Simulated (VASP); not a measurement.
# LiInPt (P-6m2) in VASP: notebook

Runs on LiInPt. Level: PBEsol. Tasks: single point.

Program: VASP 6.6.1. These are calculated values, not measurements. Logs are shortened: lines on timing, memory, paths and dates and some standing lists are left out, and cuts for length are marked.

**1. The cell of the first run**

The structure is hexagonal, space group P-6m2 (No. 187). The conventional cell has a = 4.046 Å, b = 4.046 Å, c = 2.691 Å, α = 90.00°, β = 90.00°, γ = 120.00°. Within 3.1 Å of Li (site symmetry -6m2) lie 3 Pt at 2.34 Å and 2 Li at 2.69 Å and 6 In at 2.70 Å. In (site symmetry -6m2) has 2 In at 2.69 Å and 6 Li at 2.70 Å and 6 Pt at 2.70 Å within 3.5 Å. Pt (site symmetry -6m2) has 3 Li at 2.34 Å and 2 Pt at 2.69 Å and 6 In at 2.70 Å within 3.1 Å.

**2. Single point, PBEsol**

INCAR

```
SYSTEM = LiInPt
ALGO     = Fast           ! electronic algorithm
EDIFF    = 1E-7           ! SCF threshold, eV
ENCUT    = 520            ! plane-wave cutoff, eV
GGA      = PS             ! functional
ISIF     = 2              ! what is computed and relaxed
ISMEAR   = 0              ! smearing method
LASPH    = .TRUE.         ! aspherical terms in the spheres
LCHARG   = .FALSE.        ! write CHGCAR
LREAL    = .FALSE.        ! projectors in reciprocal space
LWAVE    = .FALSE.        ! write WAVECAR
NBANDS   = 20             ! bands
NELM     = 60             ! most SCF steps
PREC     = Accurate       ! precision mode
SIGMA    = 0.1            ! smearing width, eV
```

KPOINTS

```
k-points
0
G
  12 12 16
  0 0 0
```

POSCAR

```
LiInPt
1.0
    4.0463840014      0.0000000000      0.0000000000
   -2.0231920007      3.5042713387      0.0000000000
    0.0000000000      0.0000000000      2.6914321146
Li In Pt
1 1 1
Direct
    0.0000000000      0.0000000000      0.0000000000
    0.3333333333      0.6666666667      0.5000000000
    0.6666666667      0.3333333333      0.0000000000
```

Potentials or basis: VASP PAW PBE potentials, release 64 (Li_sv, In_d, Pt).

Launch:

```console
$ cat potpaw_PBE.64/Li_sv/POTCAR potpaw_PBE.64/In_d/POTCAR potpaw_PBE.64/Pt/POTCAR > POTCAR
$ mpirun -np 1 vasp_std > vasp.out
```

OUTCAR:

```text
SYSTEM = LiInPt
   EDIFF = 1E-7
   ENCUT = 520
   GGA = PS
   ISIF = 2
   ISMEAR = 0
   LASPH = .TRUE.
   LREAL = .FALSE.
   NELM = 60
   PREC = Accurate

 ion  position               nearest neighbor table
   1  0.000  0.000  0.000-   3 2.34   3 2.34   3 2.34   2 2.70   2 2.70   2 2.70   2 2.70   2 2.70
                             2 2.70
   2  0.333  0.667  0.500-   1 2.70   1 2.70   3 2.70   3 2.70   3 2.70   3 2.70   1 2.70   1 2.70
                             1 2.70   1 2.70   3 2.70   3 2.70
   3  0.667  0.333  0.000-   1 2.34   1 2.34   1 2.34   2 2.70   2 2.70   2 2.70   2 2.70   2 2.70
                             2 2.70

  LATTYP: Found a hexagonal cell.
 ALAT       =     4.0463840014
 C/A-ratio  =     0.6651450069

  Lattice vectors:

 A1 = (   4.0463840014,   0.0000000000,   0.0000000000)
 A2 = (  -2.0231920007,   3.5042713387,   0.0000000000)
 A3 = (   0.0000000000,   0.0000000000,   2.6914321146)

Analysis of symmetry for initial positions (statically):
=====================================================================
 Subroutine PRICEL returns:
 Original cell was already a primitive cell.

 Routine SETGRP: Setting up the symmetry group for a
 hexagonal supercell.

 Subroutine GETGRP returns: Found 12 space group operations
 (whereof 12 operations were pure point group operations)
 out of a pool of 24 trial point group operations.

The static configuration has the point symmetry D_3h.

Analysis of symmetry for dynamics (positions and initial velocities):
=====================================================================
 Subroutine PRICEL returns:
 Original cell was already a primitive cell.

 Routine SETGRP: Setting up the symmetry group for a
 hexagonal supercell.

 Subroutine GETGRP returns: Found 12 space group operations
 (whereof 12 operations were pure point group operations)
 out of a pool of 24 trial point group operations.

The dynamic configuration has the point symmetry D_3h.

 Subroutine INISYM returns: Found 12 space group operations
 (whereof 12 operations are pure point group operations),
 and found     1 'primitive' translations

----------------------------------------------------------------------------------------

                                     Primitive cell

  volume of cell :      38.1635

[... 80 lines left out ...]
 SYSTEM =  LiInPt
   PREC   = accura    normal or accurate (medium, high low for compatibility)
   ISTART =      0    job   : 0-new  1-cont  2-samecut
   ICHARG =      2    charge: 1-file 2-atom 10-const
   ISPIN  =      1    spin polarized calculation?
   LNONCOLLINEAR =      F non collinear calculations
   LSORBIT =      F    spin-orbit coupling
   LASPH  =      T    aspherical Exc in radial PAW
   ENCUT  =  520.0 eV  38.22 Ry    6.18 a.u.   7.52  7.52  5.00*2*pi/ulx,y,z
   NELM   =     60;   NELMIN=  2; NELMDL= -5     # of ELM steps
   EDIFF  = 0.1E-06   stopping-criterion for ELM
   LREAL  =      F    real-space projection
   EDIFFG = 0.1E-05   stopping-criterion for IOM
   NSW    =      0    number of steps for IOM
   IBRION =     -1    ionic relax: 0-MD 1-quasi-New 2-CG
   NFREE  =      0    steps in history (QN), initial steepest desc. (CG)
   ISIF   =      2    stress and relaxation
   ISYM   =      2    0-nonsym 1-usesym 2-fastsym
   POTIM  = 0.5000    time-step for ionic-motion
   TEBEG  =    0.0;   TEEND  =   0.0 temperature during run
   PSTRESS=    0.0 pullay stress
   NELECT =      26.0000    total number of electrons
   NUPDOWN=      -1.0000    fix difference up-down
   EMIN   =  10.00;   EMAX   =-10.00  energy-range for DOS
   EFERMI =   0.00;   METHOD = LEGACY
   ISMEAR =     0;   SIGMA  =   0.10  broadening in eV -4-tet -1-fermi 0-gaus
   EFERMI_NEDOS =   21; number of points for ismear=-14 and -15
   IALGO  =     68    algorithm
   IMIX   =      4    mixing-type and parameters
     AMIX     =   0.40;   BMIX     =  1.00
     AMIX_MAG =   1.60;   BMIX_MAG =  1.00
  volume/ion in A,a.u.               =      12.72        85.85
  Fermi-wavevector in a.u.,A,eV,Ry     =   1.440511  2.722171 28.233061  2.075071
  Thomas-Fermi vector in A             =   2.559247
   LORBIT       =      0    0 simple, 1 ext, 2 COOP (PROOUT), +10 PAW based schemes
   GGA     = PS    functional components
   LHFCALC =     F    Hartree Fock is set to
   AEXX    =    0.0000 exact exchange contribution
   IVDW    =     0    specifies the selected vdW correction
   LEPSILON=     F    determine dielectric tensor
   LRPA    =     F    only Hartree local field effects (RPA)
 non-spin polarized calculation
 RMM-DIIS sequential band-by-band and
 Gauss-broadening in eV      SIGMA  =   0.10
  energy-cutoff  :      520.00
  volume of cell :       38.16
 maximum number of plane-waves:      1058
   NGX = 15   NGY = 15   NGZ = 11

 number of electron      26.0000010 magnetization

 Free energy of the ion-electron system (eV)
  ---------------------------------------------------
  ext. energy  EPLUGINS =         0.00000000
  ---------------------------------------------------
  free energy    TOTEN  =       -12.54886110 eV

  energy without entropy =      -12.54685126  energy(sigma->0) =      -12.54785618

 E-fermi :  11.7006     XC(G=0): -12.6228

 val. band max:       11.6982941568   @ k =   0.4167   0.0833   0.1875
 cond. band min:      11.7081819248   @ k =   0.3333   0.0000   0.1250
 fundamental gap:      0.0098877680
 Fermi energy:        11.7006053779

 k-point     1 :       0.0000    0.0000    0.0000
  band No.  band energies     occupation
      1     -33.6100      2.00000
      2      -4.2701      2.00000
      3      -3.3838      2.00000
      4      -3.3838      2.00000
      5      -3.0254      2.00000
      6      -3.0254      2.00000
[... 541 lines left out ...]
     19      24.6018      0.00000
     20      26.0792      0.00000

 [... further k-points ...]
[... 5 lines left out ...]
  --------------------------------------------------------------------------------------
  -------------------------------------------------------------------------------------
  Total        9.6445244      9.6445244      9.5691917      0.0000000     -0.0000000      0.0000000
  in kB      404.8956829    404.8956829    401.7330723      0.0000000     -0.0000000      0.0000000
  external PRESSURE =     403.8414793 kB  Pullay stress =       0.0000000 kB

 VOLUME and BASIS-vectors are now :
 -----------------------------------------------------------------------------
  energy-cutoff  :      520.00
  volume of cell :       38.16
      direct lattice vectors                 reciprocal lattice vectors
     4.046384001  0.000000000  0.000000000     0.247134231  0.142683015  0.000000000
    -2.023192001  3.504271339  0.000000000     0.000000000  0.285366030  0.000000000
     0.000000000  0.000000000  2.691432115     0.000000000  0.000000000  0.371549405

 POSITION                                       TOTAL-FORCE (eV/Angst)
 -----------------------------------------------------------------------------------
      0.00000      0.00000      0.00000        -0.000000      0.000000      0.000000
     -0.00000      2.33618      1.34572        -0.000000      0.000000      0.000000
      2.02319      1.16809      0.00000         0.000000     -0.000000      0.000000
 -----------------------------------------------------------------------------------
    total drift:                                0.000001     -0.000000     -0.000000

  FREE ENERGIE OF THE ION-ELECTRON SYSTEM (eV)
  ---------------------------------------------------
  free  energy   TOTEN  =       -12.5488611036 eV

  energy  without entropy=      -12.5468512606  energy(sigma->0) =      -12.54785618
```

OSZICAR:

```text
N       E                     dE             d eps       ncg     rms          rms(c)
DAV:   1     0.199253103811E+03    0.19925E+03   -0.12454E+04  6952   0.177E+03
DAV:   2     0.102902823631E+01   -0.19822E+03   -0.18797E+03  7100   0.392E+02
DAV:   3    -0.127857241610E+02   -0.13815E+02   -0.13574E+02  7924   0.100E+02
[... 18 lines left out ...]
RMM:  22    -0.125488605676E+02   -0.35615E-06   -0.39514E-06  9541   0.928E-03    0.809E-03
RMM:  23    -0.125488607951E+02   -0.22755E-06   -0.24788E-06  9049   0.732E-03    0.818E-03
RMM:  24    -0.125488609458E+02   -0.15066E-06   -0.16407E-06  8626   0.574E-03    0.826E-03
RMM:  25    -0.125488610395E+02   -0.93694E-07   -0.10552E-06  8332   0.470E-03    0.832E-03
RMM:  26    -0.125488611036E+02   -0.64099E-07   -0.75764E-07  8201   0.381E-03
   1 F= -.12548861E+02 E0= -.12547856E+02  d E =-.200984E-02
```

It took 1.8 min on 1 thread of Intel Xeon 6975P-C (Granite Rapids), shared host; peak memory 0.26 GiB.

Results:

```
Free energy            : -12.5489 eV
Band gap on the k mesh : zero (bands 13 and 14 overlap by 5.99 eV)
```

Caveat: the cutoff is under 1.25 times the usual one of these potentials, so pressure, stress and relaxed cells hold a basis-set (Pulay) error; the PAW data sets were made with another functional, which shifts forces and pressure a little; spin-orbit coupling is left out, which moves the levels of the heavy elements.

**3. Single point, PBEsol**

This run uses another cell than the first one, of 14.60 Å³/atom.

INCAR

```
PREC = Accurate
ENCUT = 520
EDIFF = 1E-6
ISMEAR = 0
SIGMA = 0.1
LREAL = F
LASPH = T
NELM = 60
ALGO = Fast
ISIF = 2
LWAVE = F
LCHARG = F
GGA = PS
NBANDS = 20
```

KPOINTS

```
regular mesh
0
Gamma
  12 12 14
```

POSCAR

```
LiInPt
1.0
    4.2576904510      0.0000000000      0.0000000000
   -2.1288452255      3.6872680920      0.0000000000
    0.0000000000      0.0000000000      2.7900978384
Li In Pt
1 1 1
Direct
    0.0000000000      0.0000000000      0.0000000000
    0.3333333333      0.6666666667      0.5000000000
    0.6666666667      0.3333333333      0.0000000000
```

Potentials or basis: VASP PAW PBE potentials, release 64 (Li_sv, In_d, Pt).

Launch:

```console
$ cat potpaw_PBE.64/Li_sv/POTCAR potpaw_PBE.64/In_d/POTCAR potpaw_PBE.64/Pt/POTCAR > POTCAR
$ mpirun -np 1 vasp_std > vasp.out
```

Wall time 73 s (1 thread of Intel Xeon 6975P-C (Granite Rapids), shared host); peak memory 0.27 GiB.

It converged, with:

| Quantity | Value |
| --- | --- |
| Free energy | -13.3784 eV |
| Band gap on the k mesh | zero (bands 13 and 14 overlap by 5.04 eV) |

Levels at points of the mesh, in eV from the Fermi level:
| k point | band 9 | band 10 | band 11 | band 12 | band 13 | band 14 | band 15 | band 16 | band 17 | band 18 |
| --- | --- | --- | --- | --- | --- | --- | --- | --- | --- | --- |
| (0.00, 0.00, 0.00) | -4.69 | -4.69 | -1.76 | -1.76 | 2.29 | 2.29 | 3.78 | 5.00 | 5.00 | 6.95 |
| (0.50, 0.00, 0.00) | -4.51 | -3.31 | -3.12 | -1.97 | -1.75 | -1.69 | 4.12 | 10.55 | 11.18 | 12.05 |
| (0.00, 0.00, 0.50) | -4.18 | -4.18 | -3.16 | -3.16 | 0.99 | 5.45 | 5.45 | 6.78 | 6.85 | 6.85 |
| (0.50, 0.00, 0.50) | -4.65 | -2.76 | -2.54 | -1.75 | -0.85 | 1.71 | 2.89 | 4.40 | 4.78 | 6.67 |

Caveat: the cutoff is under 1.25 times the usual one of these potentials, so pressure, stress and relaxed cells hold a basis-set (Pulay) error; the PAW data sets were made with another functional, which shifts forces and pressure a little; spin-orbit coupling is left out, which moves the levels of the heavy elements.

**4. Single point, PBEsol**

This run uses another cell than the first one, of 15.11 Å³/atom.

INCAR

```
SYSTEM = LiInPt
PREC = Accurate ; ENCUT = 520
EDIFF = 1E-6 ; ISMEAR = 0
SIGMA = 0.1 ; LREAL = .False.
LASPH = .True. ; NELM = 80
ALGO = Fast ; ISIF = 2
LWAVE = .False. ; LCHARG = .True.
GGA = PS ; LELF = .True.
LVHAR = .True. ; NBANDS = 20
```

KPOINTS

```
regular mesh
0
Gamma
  12 12 14
  0 0 0
```

POSCAR

```
LiInPt
1.0
    4.3113219879      0.0000000000      0.0000000000
   -2.1556609939      3.7337143654      0.0000000000
    0.0000000000      0.0000000000      2.8151381374
Li In Pt
1 1 1
Direct
    0.0000000000      0.0000000000      0.0000000000
    0.3333333333      0.6666666667      0.5000000000
    0.6666666667      0.3333333333      0.0000000000
```

Potentials or basis: VASP PAW PBE potentials, release 64 (Li_sv, In_d, Pt).

Launch:

```console
$ cat potpaw_PBE.64/Li_sv/POTCAR potpaw_PBE.64/In_d/POTCAR potpaw_PBE.64/Pt/POTCAR > POTCAR
$ mpirun -np 1 vasp_std > vasp.out
```

OUTCAR:

```text
SYSTEM = LiInPt
   PREC = Accurate
   ENCUT = 520
   EDIFF = 1E-6
   ISMEAR = 0
   LREAL = .False.
   LASPH = .True.
   NELM = 80
   ISIF = 2
   GGA = PS

 ion  position               nearest neighbor table
   1  0.000  0.000  0.000-   3 2.49   3 2.49   3 2.49   2 2.86   2 2.86   2 2.86   2 2.86   2 2.86
                             2 2.86
   2  0.333  0.667  0.500-   1 2.86   1 2.86   3 2.86   3 2.86   3 2.86   3 2.86   1 2.86   1 2.86
                             1 2.86   1 2.86   3 2.86   3 2.86
   3  0.667  0.333  0.000-   1 2.49   1 2.49   1 2.49   2 2.86   2 2.86   2 2.86   2 2.86   2 2.86
                             2 2.86

  LATTYP: Found a hexagonal cell.
[... 744 lines left out ...]

 [... further k-points ...]
[... 5 lines left out ...]
  --------------------------------------------------------------------------------------
  -------------------------------------------------------------------------------------
  Total        1.4436555      1.4436555      1.3940558      0.0000000     -0.0000000      0.0000000
  in kB       51.0414378     51.0414378     49.2878049      0.0000000     -0.0000000      0.0000000
  external PRESSURE =      50.4568935 kB  Pullay stress =       0.0000000 kB

 VOLUME and BASIS-vectors are now :
 -----------------------------------------------------------------------------
  energy-cutoff  :      520.00
  volume of cell :       45.32
      direct lattice vectors                 reciprocal lattice vectors
     4.311321988  0.000000000  0.000000000     0.231947417  0.133914904  0.000000000
    -2.155660994  3.733714365  0.000000000     0.000000000  0.267829808  0.000000000
     0.000000000  0.000000000  2.815138137     0.000000000  0.000000000  0.355222355

 POSITION                                       TOTAL-FORCE (eV/Angst)
 -----------------------------------------------------------------------------------
      0.00000      0.00000      0.00000         0.000000     -0.000000      0.000000
     -0.00000      2.48914      1.40757         0.000000     -0.000000      0.000000
      2.15566      1.24457      0.00000        -0.000000      0.000000      0.000000
 -----------------------------------------------------------------------------------
    total drift:                               -0.000000      0.000000     -0.000000

  FREE ENERGIE OF THE ION-ELECTRON SYSTEM (eV)
  ---------------------------------------------------
  free  energy   TOTEN  =       -13.4505673827 eV

  energy  without entropy=      -13.4479245621  energy(sigma->0) =      -13.44924597
```

OSZICAR:

```text
N       E                     dE             d eps       ncg     rms          rms(c)
DAV:   1     0.193858619419E+03    0.19386E+03   -0.12199E+04  6116   0.167E+03
DAV:   2     0.736419627354E+00   -0.19312E+03   -0.18333E+03  6300   0.387E+02
DAV:   3    -0.135528243860E+02   -0.14289E+02   -0.14030E+02  7036   0.100E+02
[... 12 lines left out ...]
RMM:  16    -0.134505585792E+02   -0.82478E-05   -0.84319E-05 10601   0.582E-02    0.251E-02
RMM:  17    -0.134505629633E+02   -0.43841E-05   -0.46238E-05 10235   0.417E-02    0.446E-02
RMM:  18    -0.134505662725E+02   -0.33092E-05   -0.31688E-05  9526   0.319E-02    0.537E-02
RMM:  19    -0.134505689346E+02   -0.26621E-05   -0.18463E-05  8863   0.243E-02    0.557E-02
RMM:  20    -0.134505669773E+02    0.19573E-05   -0.14680E-05  8952   0.283E-02    0.902E-02
RMM:  21    -0.134505673827E+02   -0.40539E-06   -0.69090E-06  7836   0.157E-02
   1 F= -.13450567E+02 E0= -.13449246E+02  d E =-.264282E-02
```

Wall time 73 s (1 thread of Intel Xeon 6975P-C (Granite Rapids), shared host); peak memory 0.27 GiB.

Results:

| Property | Result |
| --- | --- |
| Free energy | -13.4506 eV |
| Band gap on the k mesh | zero (bands 13 and 14 overlap by 4.92 eV) |

Levels at points of the mesh, in eV from the Fermi level:
```csv
k point,band 11,band 12,band 13,band 14,band 15,band 16
"(0.00, 0.00, 0.00)",-1.69,-1.69,2.24,2.24,3.51,4.84
"(0.50, 0.00, 0.00)",-3.02,-1.88,-1.68,-1.60,3.92,10.38
"(0.00, 0.00, 0.50)",-3.04,-3.04,0.93,5.36,5.36,6.69
"(0.50, 0.00, 0.50)",-2.45,-1.66,-0.83,1.60,2.78,4.35
```

Caveat: the cutoff is under 1.25 times the usual one of these potentials, so pressure, stress and relaxed cells hold a basis-set (Pulay) error; the PAW data sets were made with another functional, which shifts forces and pressure a little; spin-orbit coupling is left out, which moves the levels of the heavy elements.

**5. Overview**

| cell | k mesh | further INCAR settings | gap on the mesh (eV) |
| --- | --- | --- | --- |
| a = 4.046, b = 4.046, c = 2.691 Å, angles 90.0, 90.0, 120.0°, 3 atoms | 12 × 12 × 16 | ALGO = Fast; EDIFF = 1e-07; NBANDS = 20 | none |
| a = 4.258, b = 4.258, c = 2.790 Å, angles 90.0, 90.0, 120.0°, 3 atoms | 12 × 12 × 14 | ALGO = Fast; EDIFF = 1e-06; NBANDS = 20 | none |
| a = 4.311, b = 4.311, c = 2.815 Å, angles 90.0, 90.0, 120.0°, 3 atoms | 12 × 12 × 14 | ALGO = Fast; EDIFF = 1e-06; NBANDS = 20 | none |

Alike in all rows: task single point; level PBEsol; potentials or basis VASP PAW PBE potentials, release 64 (Li_sv, In_d, Pt); no spin polarisation; cutoff (eV) 520; smearing gaussian 0.1 eV.

Caveats: the cutoff is under 1.25 times the usual one of these potentials, so pressure, stress and relaxed cells hold a basis-set (Pulay) error; the PAW data sets were made with another functional, which shifts forces and pressure a little; spin-orbit coupling is left out, which moves the levels of the heavy elements.

Absolute energies hang on the potentials; compare differences alone.
